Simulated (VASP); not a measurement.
# LuBi2ClO4 (P4/mmm) in VASP: single point with r2SCAN

Aim: the single point of LuBi2ClO4 with r2SCAN.

Everything below comes from runs of VASP 6.6.1. Logs are shortened: lines on timing, memory, paths and dates and some standing lists are left out, and cuts for length are marked.

## Step 1: The cell of the first run

It takes space group P4/mmm (No. 123, tetragonal). Conventional cell: a = 3.823 Å, b = 3.823 Å, c = 8.856 Å, α = 90.00°, β = 90.00°, γ = 90.00°. Lu (site symmetry 4/mmm) has 8 O at 2.34 Å within 3.1 Å. Bi (site symmetry 4mm) has 4 O at 2.23 Å within 2.9 Å. Cl (site symmetry 4/mmm) has 8 Bi at 3.33 Å and 8 O at 3.63 Å and 4 Cl at 3.82 Å and 2 Lu at 4.43 Å within 4.5 Å. Within 2.9 Å of O (site symmetry 2mm) lie 2 Bi at 2.23 Å and 2 Lu at 2.34 Å and 5 O at 2.69 to 2.70 Å.

## Step 2: Single point, r2SCAN

POSCAR

```
LuBi2ClO4
1.0
    3.8232000000      0.0000000000      0.0000000000
    0.0000000000      3.8232000000      0.0000000000
    0.0000000000      0.0000000000      8.8560000000
Lu Bi Cl O
1 2 1 4
Direct
    0.0000000000      0.0000000000      0.0000000000
    0.5000000000      0.5000000000      0.7193000000
    0.5000000000      0.5000000000      0.2807000000
    0.0000000000      0.0000000000      0.5000000000
    0.5000000000      0.0000000000      0.8480000000
    0.0000000000      0.5000000000      0.8480000000
    0.5000000000      0.0000000000      0.1520000000
    0.0000000000      0.5000000000      0.1520000000
```

INCAR.step1

```
PREC = Accurate ; ENCUT = 520
ISMEAR = 0 ; SIGMA = 0.01
LREAL = False ; LASPH = True
NELM = 100 ; NBANDS = 53
GGA = PE ; ALGO = Normal
EDIFF = 1E-4 ; LWAVE = True
LCHARG = False
```

INCAR.step2

```
PREC = Accurate ; ENCUT = 520
EDIFF = 1E-6 ; ISMEAR = 0
SIGMA = 0.01 ; LREAL = False
LASPH = True ; NELM = 100
ALGO = Normal ; ISIF = 2
LWAVE = False ; LCHARG = False
METAGGA = R2SCAN ; LMIXTAU = True
NBANDS = 53 ; ISTART = 1
```

KPOINTS

```
Automatic mesh
0
Gamma
  6 6 3
  0.5 0.5 0
```

Potentials or basis: VASP PAW PBE potentials, release 64 (Lu, Bi_d, Cl, O).

On the command line:

```bash
> cat potpaw_PBE.64/Lu/POTCAR potpaw_PBE.64/Bi_d/POTCAR potpaw_PBE.64/Cl/POTCAR potpaw_PBE.64/O/POTCAR > POTCAR
> cp INCAR.step1 INCAR
> mpirun -np 1 vasp_std > vasp.out
> cp INCAR.step2 INCAR
> mpirun -np 1 vasp_std > vasp.out
```

OUTCAR:

```text
PREC = Accurate
   ENCUT = 520
   EDIFF = 1E-6
   ISMEAR = 0
   LREAL = False
   LASPH = True
   NELM = 100
   ISIF = 2
   METAGGA = R2SCAN
   ISTART = 1

 ion  position               nearest neighbor table
   1  0.000  0.000  0.000-   5 2.34   6 2.34   7 2.34   8 2.34   6 2.34   8 2.34   5 2.34   7 2.34
                             2 3.67   3 3.67   2 3.67   3 3.67   2 3.67   3 3.67   2 3.67   3 3.67
   2  0.500  0.500  0.719-   5 2.23   6 2.23   5 2.23   6 2.23   1 3.67   1 3.67   1 3.67   1 3.67
                             3 3.88
   3  0.500  0.500  0.281-   7 2.23   8 2.23   7 2.23   8 2.23   1 3.67   1 3.67   1 3.67   1 3.67
                             2 3.88
   4  0.000  0.000  0.500-
   5  0.500  0.000  0.848-   2 2.23   2 2.23   1 2.34   1 2.34
   6  0.000  0.500  0.848-   2 2.23   2 2.23   1 2.34   1 2.34
   7  0.500  0.000  0.152-   3 2.23   3 2.23   1 2.34   1 2.34
   8  0.000  0.500  0.152-   3 2.23   3 2.23   1 2.34   1 2.34

  LATTYP: Found a simple tetragonal cell.
 ALAT       =     3.8232000000
 C/A-ratio  =     2.3163841808

  Lattice vectors:

 A1 = (   3.8232000000,   0.0000000000,   0.0000000000)
 A2 = (   0.0000000000,   3.8232000000,   0.0000000000)
 A3 = (   0.0000000000,   0.0000000000,   8.8560000000)

Analysis of symmetry for initial positions (statically):
=====================================================================
 Subroutine PRICEL returns:
 Original cell was already a primitive cell.

 Routine SETGRP: Setting up the symmetry group for a
 simple tetragonal supercell.

 Subroutine GETGRP returns: Found 16 space group operations
 (whereof 16 operations were pure point group operations)
 out of a pool of 16 trial point group operations.

The static configuration has the point symmetry D_4h.

Analysis of symmetry for dynamics (positions and initial velocities):
=====================================================================
 Subroutine PRICEL returns:
 Original cell was already a primitive cell.

 Routine SETGRP: Setting up the symmetry group for a
 simple tetragonal supercell.

 Subroutine GETGRP returns: Found 16 space group operations
 (whereof 16 operations were pure point group operations)
 out of a pool of 16 trial point group operations.

The dynamic configuration has the point symmetry D_4h.

 Subroutine INISYM returns: Found 16 space group operations
 (whereof 16 operations are pure point group operations),
 and found     1 'primitive' translations

----------------------------------------------------------------------------------------

                                     Primitive cell

  volume of cell :     129.4469

  direct lattice vectors                    reciprocal lattice vectors
     3.823200000  0.000000000  0.000000000     0.261560996  0.000000000  0.000000000
     0.000000000  3.823200000  0.000000000     0.000000000  0.261560996  0.000000000
     0.000000000  0.000000000  8.856000000     0.000000000  0.000000000  0.112917796

  length of vectors
     3.823200000  3.823200000  8.856000000     0.261560996  0.261560996  0.112917796

  position of ions in fractional coordinates (direct lattice)
     0.000000000  0.000000000  0.000000000
     0.500000000  0.500000000  0.719300000
     0.500000000  0.500000000  0.280700000
     0.000000000  0.000000000  0.500000000
     0.500000000  0.000000000  0.848000000
     0.000000000  0.500000000  0.848000000
     0.500000000  0.000000000  0.152000000
     0.000000000  0.500000000  0.152000000

  ion indices of the primitive-cell ions
   primitive index   ion index
                 1           1
                 2           2
                 3           3
                 4           4
                 5           5
                 6           6
                 7           7
                 8           8

----------------------------------------------------------------------------------------

 KPOINTS: Automatic mesh

Automatic generation of k-mesh.
 Grid dimensions read from file:
 generate k-points for:    6    6    3

 Generating k-lattice:

  Cartesian coordinates                     Fractional coordinates (reciprocal lattice)
     0.043593499  0.000000000  0.000000000     0.166666667  0.000000000  0.000000000
     0.000000000  0.043593499  0.000000000     0.000000000  0.166666667  0.000000000
     0.000000000  0.000000000  0.037639265     0.000000000  0.000000000  0.333333333

  Length of vectors
     0.043593499  0.043593499  0.037639265

  Shift w.r.t. Gamma in fractional coordinates (k-lattice)
     0.500000000  0.500000000  0.000000000

 Subroutine IBZKPT returns following result:
 ===========================================

 Found     12 irreducible k-points:

 Following reciprocal coordinates:
            Coordinates               Weight
  0.083333  0.083333  0.000000      4.000000
  0.250000  0.083333  0.000000      8.000000
  0.416667  0.083333  0.000000      8.000000
  0.250000  0.250000  0.000000      4.000000
  0.416667  0.250000  0.000000      8.000000
  0.416667  0.416667  0.000000      4.000000
  0.083333  0.083333  0.333333      8.000000
  0.250000  0.083333  0.333333     16.000000
  0.416667  0.083333  0.333333     16.000000
  0.250000  0.250000  0.333333      8.000000
  0.416667  0.250000  0.333333     16.000000
  0.416667  0.416667  0.333333      8.000000
   k-points           NKPTS =     12   k-points in BZ     NKDIM =     12   number of bands    NBANDS=     53
   number of dos      NEDOS =    301   number of ions     NIONS =      8
   total plane-waves  NPLWV =  54880
   dimension x,y,z NGX =    28 NGY =   28 NGZ =   70
   dimension x,y,z NGXF=    56 NGYF=   56 NGZF=  140
   ions per type =               1   2   1   4
   NGX,Y,Z   is equivalent  to a cutoff of  12.18, 12.18, 13.14 a.u.
   NGXF,Y,Z  is equivalent  to a cutoff of  24.35, 24.35, 26.28 a.u.
 SYSTEM =  unknown system
   PREC   = accura    normal or accurate (medium, high low for compatibility)
   ISTART =      1    job   : 0-new  1-cont  2-samecut
   ICHARG =      0    charge: 1-file 2-atom 10-const
   ISPIN  =      1    spin polarized calculation?
   LNONCOLLINEAR =      F non collinear calculations
   LSORBIT =      F    spin-orbit coupling
   LASPH  =      T    aspherical Exc in radial PAW
   ENCUT  =  520.0 eV  38.22 Ry    6.18 a.u.   7.11  7.11 16.47*2*pi/ulx,y,z
   NELM   =    100;   NELMIN=  2; NELMDL=  0     # of ELM steps
   EDIFF  = 0.1E-05   stopping-criterion for ELM
   LREAL  =      F    real-space projection
   EDIFFG = 0.1E-04   stopping-criterion for IOM
   NSW    =      0    number of steps for IOM
   IBRION =     -1    ionic relax: 0-MD 1-quasi-New 2-CG
   NFREE  =      0    steps in history (QN), initial steepest desc. (CG)
   ISIF   =      2    stress and relaxation
   ISYM   =      2    0-nonsym 1-usesym 2-fastsym
   POTIM  = 0.5000    time-step for ionic-motion
   TEBEG  =    0.0;   TEEND  =   0.0 temperature during run
   PSTRESS=    0.0 pullay stress
   NELECT =      86.0000    total number of electrons
   NUPDOWN=      -1.0000    fix difference up-down
   EMIN   =  10.00;   EMAX   =-10.00  energy-range for DOS
   EFERMI =   0.00;   METHOD = LEGACY
   ISMEAR =     0;   SIGMA  =   0.01  broadening in eV -4-tet -1-fermi 0-gaus
   EFERMI_NEDOS =   21; number of points for ismear=-14 and -15
   IALGO  =     38    algorithm
   IMIX   =      4    mixing-type and parameters
     AMIX     =   0.40;   BMIX     =  1.00
     AMIX_MAG =   1.60;   BMIX_MAG =  1.00
  volume/ion in A,a.u.               =      16.18       109.19
  Fermi-wavevector in a.u.,A,eV,Ry     =   1.428490  2.699454 27.763813  2.040583
  Thomas-Fermi vector in A             =   2.548546
   LORBIT       =      0    0 simple, 1 ext, 2 COOP (PROOUT), +10 PAW based schemes
   METAGGA = R2SCAN    functional components
   LHFCALC =     F    Hartree Fock is set to
   AEXX    =    0.0000 exact exchange contribution
   IVDW    =     0    specifies the selected vdW correction
   LEPSILON=     F    determine dielectric tensor
   LRPA    =     F    only Hartree local field effects (RPA)
 non-spin polarized calculation
 Gauss-broadening in eV      SIGMA  =   0.01
  energy-cutoff  :      520.00
  volume of cell :      129.45
 maximum number of plane-waves:      3516
   NGX = 15   NGY = 15   NGZ = 33

 number of electron      85.9999988 magnetization

 Free energy of the ion-electron system (eV)
  ---------------------------------------------------
  ext. energy  EPLUGINS =         0.00000000
  ---------------------------------------------------
  free energy    TOTEN  =      -202.70019724 eV

  energy without entropy =     -202.70019724  energy(sigma->0) =     -202.70019724

 E-fermi :   4.2918     XC(G=0): -11.3955

 val. band max:        4.2439396477   @ k =   0.4167   0.4167   0.3333
 cond. band min:       6.6404126490   @ k =   0.0833   0.0833   0.0000
 fundamental gap:      2.3964730013
 Fermi energy:         4.2917699488

 k-point     1 :       0.0833    0.0833    0.0000
  band No.  band energies     occupation
      1     -50.7563      2.00000
      2     -20.9911      2.00000
      3     -20.8272      2.00000
      4     -20.8261      2.00000
      5     -18.4956      2.00000
      6     -18.4912      2.00000
[... 45 lines left out ...]
     52      12.5706      0.00000
     53      13.1829      0.00000

 k-point     2 :       0.2500    0.0833    0.0000
  band No.  band energies     occupation
      1     -50.7548      2.00000
      2     -20.9536      2.00000
      3     -20.9526      2.00000
      4     -20.8219      2.00000
      5     -18.4572      2.00000
      6     -18.4568      2.00000
[... 45 lines left out ...]
     52      13.2825      0.00000
     53      13.8121      0.00000

 k-point     3 :       0.4167    0.0833    0.0000
  band No.  band energies     occupation
      1     -50.7534      2.00000
      2     -21.0737      2.00000
      3     -20.9133      2.00000
      4     -20.8172      2.00000
      5     -18.4309      2.00000
      6     -18.4121      2.00000
[... 45 lines left out ...]
     52      13.3809      0.00000
     53      13.6116      0.00000
[... 393 lines left out ...]
 k-point    11 :       0.4167    0.2500    0.3333
  band No.  band energies     occupation
      1     -50.7519      2.00000
      2     -21.0683      2.00000
      3     -20.9435      2.00000
      4     -20.8738      2.00000
      5     -18.4144      2.00000
      6     -18.4029      2.00000
[... 45 lines left out ...]
     52      13.3845      0.00000
     53      14.0197      0.00000

 k-point    12 :       0.4167    0.4167    0.3333
  band No.  band energies     occupation
      1     -50.7505      2.00000
      2     -21.0634      2.00000
      3     -21.0624      2.00000
      4     -20.8333      2.00000
      5     -18.4171      2.00000
      6     -18.4059      2.00000
[... 45 lines left out ...]
     52      13.4152      0.00000
     53      13.8163      0.00000

------------------------ aborting loop because EDIFF is reached ----------------------------------------

  FORCE on cell =-STRESS in cart. coord.  units (eV):
  Direction    XX          YY          ZZ          XY          YZ          ZX
  --------------------------------------------------------------------------------------
  -------------------------------------------------------------------------------------
  Total        0.8490966      0.8490966      0.4141406      0.0000000      0.0000000     -0.0000000
  in kB       10.5093543     10.5093543      5.1258602      0.0000000      0.0000000     -0.0000000
  external PRESSURE =       8.7148563 kB  Pullay stress =       0.0000000 kB

 VOLUME and BASIS-vectors are now :
 -----------------------------------------------------------------------------
  energy-cutoff  :      520.00
  volume of cell :      129.45
      direct lattice vectors                 reciprocal lattice vectors
     3.823200000  0.000000000  0.000000000     0.261560996  0.000000000  0.000000000
     0.000000000  3.823200000  0.000000000     0.000000000  0.261560996  0.000000000
     0.000000000  0.000000000  8.856000000     0.000000000  0.000000000  0.112917796

 POSITION                                       TOTAL-FORCE (eV/Angst)
 -----------------------------------------------------------------------------------
      0.00000      0.00000      0.00000         0.000000     -0.000000      0.000000
      1.91160      1.91160      6.37012         0.000000     -0.000000      0.291966
      1.91160      1.91160      2.48588        -0.000000      0.000000     -0.291966
      0.00000      0.00000      4.42800         0.000000     -0.000000      0.000000
      1.91160      0.00000      7.50989         0.000000     -0.000000     -0.110485
      0.00000      1.91160      7.50989         0.000000      0.000000     -0.110485
      1.91160      0.00000      1.34611         0.000000     -0.000000      0.110485
      0.00000      1.91160      1.34611         0.000000     -0.000000      0.110485
 -----------------------------------------------------------------------------------
    total drift:                               -0.000000      0.000000      0.000000

  FREE ENERGIE OF THE ION-ELECTRON SYSTEM (eV)
  ---------------------------------------------------
  free  energy   TOTEN  =      -202.7001972404 eV

  energy  without entropy=     -202.7001972404  energy(sigma->0) =     -202.70019724
```

It took 6.5 min on 1 thread of Intel Xeon Platinum 8259CL at 2.50GHz (Skylake/Cascade Lake), shared host; peak memory 0.29 GiB.

Results:

* Free energy: -202.7002 eV
* Pressure: 0.9 GPa
* Largest force: 0.292 eV/Å
* Band gap on the k mesh: 2.40 eV (least direct gap 2.48 eV)

Forces in eV/Å, atoms in the order of the input:
```
Lu   0.000  0.000  0.000
Bi   0.000  0.000  0.292
Bi   0.000  0.000 -0.292
Cl   0.000  0.000  0.000
O    0.000  0.000 -0.110
O    0.000  0.000 -0.110
O    0.000  0.000  0.110
O    0.000  0.000  0.110
```

Caveat: the PAW data sets were made with another functional, which shifts forces and pressure a little; spin-orbit coupling is left out, which moves the levels of the heavy elements; a shifted mesh leaves out Γ, where band edges can lie. r2SCAN opens gaps a little over a GGA but as a rule still falls short of measured ones.
